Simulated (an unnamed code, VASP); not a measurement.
# CuSiO3 in two plane-wave programs, part 3 of 3

Aim: how closely do two programs agree when they are given the same cell, functional and k mesh?  The cell comes out of the VASP series on this material, whose earlier steps may have relaxed, scaled or displaced it; both programs get it as it stands.

VASP 6.6.1 and the unnamed code.

So far: The starting structure; VASP: zone-centre phonons, PBEsol.

**3. The unnamed code: zone-centre phonons, PBEsol**

Level of this step: the unnamed code beside VASP: Kohn-Sham DFT, plane waves, PBEsol (unnamed code).

The unnamed code runs on its default PAW (the set named soft_2) files.

The same cell, functional, mesh and smearing now go to the unnamed code, which takes its cutoff from its data sets.

input.yaml reads:

```yaml
crystal:
  lattice:
    - [8.9139591707, 0.0, 0.0]
    - [0.0, 2.8688644792, 0.0]
    - [0.0, 0.0, 4.6954731614]
  atoms:
    - { symbol: Si, position: [0.75, 0.5, 0.887039153] }
    - { symbol: Si, position: [0.25, 0.5, 0.112960847] }
    - { symbol: Cu, position: [0.5, 0.0, 0.5] }
    - { symbol: Cu, position: [0.0, 0.0, 0.5] }
    - { symbol: O, position: [0.5967789842, 0.5, 0.6936744412] }
    - { symbol: O, position: [0.4032210158, 0.5, 0.3063255588] }
    - { symbol: O, position: [0.9032210158, 0.5, 0.6936744412] }
    - { symbol: O, position: [0.0967789842, 0.5, 0.3063255588] }
    - { symbol: O, position: [0.25, 0.0, 0.9310257324] }
    - { symbol: O, position: [0.75, 0.0, 0.0689742676] }
hamiltonian:
  xc: pbesol
  pseudopotentials: { kind: paw }
kpoints:
  mp_grid: { grid: [4, 10, 7] }
scf:
  occupations: { method: methfessel_paxton, width: 0.2 }
phonons:
  method: dfpt
  qpoints: [[0, 0, 0]]
```

Launch:

```console
$ dft run input.yaml --threads 4 --pin off --max-ram 9216MiB --backend cpu --events-out ev --progress --plain --runs-dir out
```

Numbers of over 12 decimals in the logs are rounded to 6 here.

The log of the run:

```text
zone centre: on kpoints.mp_grid the ground state, and the responses unless they are solved on pairs of k-points, stand on 90 of the mesh's 280 k-points, reduced under 2 symmetry operations, with k and −k counted as one. Each operation leaves every solved displacement unchanged or reverses it
Engine: dft, x86_64-unknown-linux-gnu
Pseudopotentials: kind: paw
Pseudopotential: Si, paw, valence charge 4, recommended cutoff 420 eV (normal), Si.paw
Pseudopotential: Cu, paw, valence charge 19, recommended cutoff 420 eV (normal), Cu.paw
Pseudopotential: O, paw, valence charge 6, recommended cutoff 420 eV (normal), O.paw
Functional definition: PBEsol
  exchange = pbesol_x
  correlation = pbesol_c
Crystal: 10 atoms, lattice volume = 120.077 Å³
Basis set: ecut = 420 eV, 2351 PW (Γ), exchange–correlation on 120×40×64 points (8 copies of the dense FFT grid, shifted against one another)
Bands: 51, of which v1, the nominal top of the filled ones, is band 41 counted from 1 (40 counted from 0)
Symmetry: 8 space group operations
k-points: 90 of 280 (irreducible under 2 space group operations, time reversal used)
Non-local potential: Si, projectors of the file, l = 0: 2, l = 1: 2, l = 2: 2
Non-local potential: Cu, projectors of the file, l = 0: 3, l = 1: 2, l = 2: 3, l = 3: 1
Non-local potential: O, projectors of the file, l = 0: 2, l = 1: 2, l = 2: 1
PAW form: soft (Blöchl's): semilocal exchange-correlation on the pseudo side does not see the compensation charge
PAW frozen core: Si, regenerated for the run's functional, and the local potential with it (the file was generated under x = pbe(κ = 0.804, μ = 0.219515), c = pbe(β = 0.066725))
PAW frozen core: Cu, regenerated for the run's functional, and the local potential with it (the file was generated under x = pbe(κ = 0.804, μ = 0.219515), c = pbe(β = 0.066725))
PAW frozen core: O, regenerated for the run's functional, and the local potential with it (the file was generated under x = pbe(κ = 0.804, μ = 0.219515), c = pbe(β = 0.066725))
PAW one-centre angular grid: Si, 110 points (default); XC on 64 Gauss nodes
PAW one-centre angular grid: Cu, 590 points (default); XC on 64 Gauss nodes
PAW one-centre angular grid: O, 110 points (default); XC on 64 Gauss nodes
Initial density: superposition of atomic densities (neutral atoms: chi_scale 0, normalization atom), corrected by the library's trained network
Initial wavefunctions: pseudopotential atomic-orbital guess
Functional: x = pbesol(κ = 0.804, μ = 0.123457), c = pbesol(β = 0.046)
SCF iter   1: F=—  HF=-17788.625181 eV  |F-HF|=—  |Δ(HF+E_count)|=         —  Δρ=1.49e-2  dr2=2.01e-1  ethr=1.77e-3  ⟨swp⟩=5.8  Hψ=19776  notcnv=0  defer=121
preconditioner: auto → LDOS  [metal: Δε(μ)=0.059 eV  Ē_g=13.158 eV  σ=0.200 eV  W_gap=0.24  n_scr=26 (ndim 8)  ℏωp=27.5 eV  f_vac=0.135  D(μ)=5.76/eV (n_scr^D=58)  β→1.0]
SCF iter   2: F=—  HF=-17788.636739 eV  |F-HF|=—  |Δ(HF+E_count)|=   1.16e-2  S|Δr|=    0.00e0  Δρ=1.71e-2  dr2=1.92e-1  ethr=2.45e-4  ⟨swp⟩=2.0  Hψ=9441  notcnv=0  defer=253
SCF iter   3: F=—  HF=-17788.571697 eV  |F-HF|=—  |Δ(HF+E_count)|=   6.50e-2  S|Δr|=    0.00e0  Δρ=4.64e-3  dr2=1.66e-2  ethr=2.35e-4  ⟨swp⟩=2.0  Hψ=6849  notcnv=0  defer=253
SCF iter   4: F=—  HF=-17788.572445 eV  |F-HF|=—  |Δ(HF+E_count)|=   7.48e-4  S|Δr|=    0.00e0  Δρ=4.72e-3  dr2=1.83e-2  ethr=2.02e-5  ⟨swp⟩=1.0  Hψ=4337  notcnv=0  defer=253
SCF iter   5: F=—  HF=-17788.569990 eV  |F-HF|=—  |Δ(HF+E_count)|=   2.45e-3  S|Δr|=    0.00e0  Δρ=2.66e-3  dr2=6.06e-3  ethr=2.02e-5  ⟨swp⟩=1.0  Hψ=4337  notcnv=0  defer=253
SCF iter   6: F=—  HF=-17788.568941 eV  |F-HF|=—  |Δ(HF+E_count)|=   1.05e-3  S|Δr|=    0.00e0  Δρ=6.37e-4  dr2=3.35e-4  ethr=7.40e-6  ⟨swp⟩=2.0  Hψ=5154  notcnv=0  defer=253
SCF iter   7: F=—  HF=-17788.568895 eV  |F-HF|=—  |Δ(HF+E_count)|=   4.53e-5  S|Δr|=    0.00e0  Δρ=1.74e-4  dr2=3.30e-5  ethr=4.08e-7  ⟨swp⟩=2.0  Hψ=6670  notcnv=0  defer=253
SCF iter   8: F=—  HF=-17788.568895 eV  |F-HF|=—  |Δ(HF+E_count)|=   1.78e-7  S|Δr|=    0.00e0  Δρ=5.03e-5  dr2=2.88e-6  ethr=4.02e-8  ⟨swp⟩=2.0  Hψ=6514  notcnv=0  defer=253
SCF iter   9: F=—  HF=-17788.568892 eV  |F-HF|=—  |Δ(HF+E_count)|=   3.18e-6  S|Δr|=    0.00e0  Δρ=8.02e-6  dr2=4.99e-8  ethr=3.51e-9  ⟨swp⟩=2.1  Hψ=6641  notcnv=0  defer=142
SCF iter  10: F=—  HF=-17788.568892 eV  |F-HF|=—  |Δ(HF+E_count)|=   2.40e-9  S|Δr|=    0.00e0  Δρ=1.88e-6  dr2=2.26e-9  ethr=6.09e-11  ⟨swp⟩=2.1  Hψ=6899  notcnv=0  defer=142
SCF iter  11: F=—  HF=-17788.568892 eV  |F-HF|=—  |Δ(HF+E_count)|=  1.24e-10  S|Δr|=    0.00e0  Δρ=8.43e-7  dr2=5.08e-10  ethr=2.76e-12  ⟨swp⟩=2.0  Hψ=7907  notcnv=0  defer=142
SCF iter  12: F=—  HF=-17788.568892 eV  |F-HF|=—  |Δ(HF+E_count)|=  9.82e-11  S|Δr|=    0.00e0  Δρ=1.24e-7  dr2=1.54e-11  ethr=1.00e-12  ⟨swp⟩=2.0  Hψ=5441  notcnv=0  defer=142
SCF iter  13: F=-17788.568892 eV  HF=-17788.568892 eV  |F-HF|=3.64e-12  |Δ(HF+E_count)|=  7.28e-12  S|Δr|=    0.00e0  Δρ=3.05e-8  dr2=6.31e-13  ethr=1.00e-12  ⟨swp⟩=11.9  Hψ=22032  notcnv=0
SCF 1 converged in 13 iterations: F = -17788.568892 eV  dr2 = 6.31e-13
  greatest PAW one-centre occupation: 1.000 electrons in one spin orbital (limit 2), on the Cu atom at site 3 (counted from 0), in its partial waves of l = 0
DFPT response loops at Γ: preconditioner auto → Kerker (q_TF=auto, 2.560 Å⁻¹) (partly filled bands, converged f_vac=0.128); β = 1.00, the filter's whole step (`scf.mixing.beta` (0.50) is not read by the response loops under this deck's `scf.mixing.preconditioner`; to damp them name `kerker` or `kerker_dos`, under which they read `scf.mixing.beta`, and type it under 1.00, their step now; both keys bind the ground state too); Broyden in place of MSR1
SCF converged after 13 iterations
Stability not checked: this state was not tested for a lower state beside it, because cold or Methfessel-Paxton smearing, or corrected tetrahedra, fill the levels in a way that the test cannot read (fill_not_monotonic; see scf.lower_state_search)
Free energy (F): -17788.568892 eV
Harris-Foulkes:  -17788.568892 eV  (|F-HF|=3.64e-12)
Internal energy: -17788.556635 eV  (E = F + TS)
E sigma→0 (E₀):  -17788.565828 eV
Entropy (-TS):   -0.012257 eV (-1.226 meV/atom)
Fermi energy:    6.981420 eV
Step filling:    the computed levels leave a gap of 0.0481 eV = 0.2 smearing widths at the electron count; against every level under it full and every level over it empty, smearing changes F+E_penalty+E_count by +0.495 meV and its σ→0 estimate by +3.560 meV
--- Per-component energies (eV) ---
  E_band       = -1168.521692
  E_kinetic    = 1740.121839
  E_local      = -14611.972811  (includes V_loc(G=0)·N_el)
  E_nonlocal   = 1125.512375
  E_hartree    = 6288.862552
  E_xc         = -722.879126
  E_vxc        = -883.236325  (∫ρ·V_xc dr)
  E_paw        = -5165.599352  (= ΣΔE_a)
  E_vpaw       = -1116.687343  (= ΣTr[D̂ρ^β])
  E_aug_tail   = 0.015372  (compensation charges beyond the density's cutoff)
  E_ewald      = -6443.304738
  E_core_change = 0.687253  (= ΣΔE_core)
  E_smearing   = -0.012257  (= −TS)
  E_closure    = 0.000000  (closes the sum)
  Σ components = -17788.568892   (vs F -17788.568892, Δ=0.00e0)
--- Band table (eV; the first three rows and the last of 90) ---
  k-point 0: bands = [... 37 lower, 5.3406, 5.6611, 6.1137, 7.3836, 7.6027, 9.3925, 10.8079, 12.5594, ... 6 higher]
  k-point 1: bands = [... 37 lower, 5.3434, 5.6653, 6.1395, 7.3805, 7.5993, 9.6322, 10.9269, 12.5525, ... 6 higher]
  k-point 2: bands = [... 37 lower, 5.4346, 5.6790, 6.2027, 7.3738, 7.5920, 10.2651, 11.2193, 12.4764, ... 6 higher]
  k-point 89: bands = [... 37 lower, 5.5526, 5.9045, 5.9045, 6.8415, 6.8415, 13.3430, 13.3430, 13.7353, ... 6 higher]
--- Phonons (Γ-DFPT): 12 representative perturbations + reference, on 90 of 280 k-points (Σ response iterations 94) ---
  k mesh reduced under 2 symmetry operations, with k and −k counted as one. Each operation leaves every solved displacement unchanged or reverses it
  ASR residual: 7.472e-5 → 0.000e0 eV/Å²; symmetrization residual: 5.007e-6 eV/Å²
  ASR residual per site (eV/Å²): 5.45e-5 5.45e-5 7.47e-5 7.47e-5 1.32e-5 1.32e-5 1.32e-5 1.32e-5 3.20e-5 3.20e-5
  Γ frequencies (cm⁻¹): 0.00 0.00 0.00 35.38 118.99 121.88 133.90 168.28 210.43 212.15 228.83 239.71 268.72 294.67 318.08 335.80 423.80 466.30 498.79 515.68 583.81 600.01 670.99 671.74 850.34 851.04 853.56 885.67 894.43 922.55
  non-analytic LO–TO correction: not included (Born effective charges unavailable; polar crystals: no LO–TO splitting at Γ)
--- Phonons (arbitrary-q DFPT): 1 explicit q-point ---
  q = [0, 0, 0] (of the zone-centre solve; hermiticity 2.58e-7, symmetrization 2.51e-14): -0.00 -0.00 0.00 35.38 118.99 121.88 133.90 168.28 210.43 212.15 228.83 239.71 268.72 294.67 318.08 335.80 423.80 466.30 498.79 515.68 583.81 600.01 670.99 671.74 850.34 851.04 853.56 885.67 894.43 922.55
  sum rule: each row above includes the acoustic sum rule's correction from the zone centre's row sums; it moved no ω² by more than (0.74 cm⁻¹)²
```

The job ended after 4.3 min (4 threads of AMD EPYC 7B13 (Zen 3), shared host; peak memory 2 GiB; 17 min of CPU time).

**4. Side by side**

Known differences besides the PAW data sets themselves: the data sets hold 82 valence electrons in the unnamed code (default PAW (the set named soft_2) files) and 66 in VASP; the cutoff is 420 eV in the unnamed code and 520 eV in VASP; the unnamed code makes its cores anew for this functional, VASP keeps those of its PBE data sets. Total energies have different zeros and are not compared.

The two programs side by side:

```csv
quantity,unnamed code,VASP,difference
mode 4 (cm⁻¹),35.4,33.7,+1.6
mode 5 (cm⁻¹),119.0,115.2,+3.27 %
mode 6 (cm⁻¹),121.9,120.6,+1.07 %
mode 7 (cm⁻¹),133.9,131.3,+1.98 %
mode 8 (cm⁻¹),168.3,169.8,-0.91 %
mode 9 (cm⁻¹),210.4,212.2,-0.84 %
mode 10 (cm⁻¹),212.2,212.9,-0.34 %
mode 11 (cm⁻¹),228.8,226.7,+0.92 %
mode 12 (cm⁻¹),239.7,239.1,+0.27 %
mode 13 (cm⁻¹),268.7,271.5,-1.01 %
mode 14 (cm⁻¹),294.7,298.7,-1.33 %
mode 15 (cm⁻¹),318.1,317.1,+0.30 %
mode 16 (cm⁻¹),335.8,338.1,-0.68 %
mode 17 (cm⁻¹),423.8,428.2,-1.02 %
mode 18 (cm⁻¹),466.3,469.3,-0.63 %
mode 19 (cm⁻¹),498.8,500.7,-0.38 %
mode 20 (cm⁻¹),515.7,518.8,-0.59 %
mode 21 (cm⁻¹),583.8,588.8,-0.86 %
mode 22 (cm⁻¹),600.0,604.4,-0.73 %
mode 23 (cm⁻¹),671.0,672.4,-0.22 %
mode 24 (cm⁻¹),671.7,677.5,-0.85 %
mode 25 (cm⁻¹),850.3,866.2,-1.83 %
mode 26 (cm⁻¹),851.0,866.9,-1.82 %
mode 27 (cm⁻¹),853.6,867.9,-1.65 %
mode 28 (cm⁻¹),885.7,901.1,-1.72 %
mode 29 (cm⁻¹),894.4,905.3,-1.20 %
```

**5. Results**

| Quantity | Value |
| --- | --- |
| difference in mode 4 (zone-centre phonons, PBEsol) | 1.6 cm⁻¹ |
| difference in mode 5 (zone-centre phonons, PBEsol) | +3.3 % |

**Reading.** The difference in mode 4 is 1.6 cm⁻¹ (zone-centre phonons, PBEsol). Among the rows given in per cent, the largest difference of the zone-centre phonons, PBEsol pair is in mode 5, +3.3 %. How closely two codes agree says nothing of how well the functional describes the real material.

[Lines on the potential files, build, host, timing and source positions are cut from VASP's logs without a mark.]

[Logs are printed without paths, hosts, clocks, repeated set-up lines and the standing remarks that a program may print on its own settings, such as how far it seeks lower states.]

[Hosts, paths, dates, database ids (printed as entryN), source tags and the programs' standing remarks are cut or masked in the printed files.]
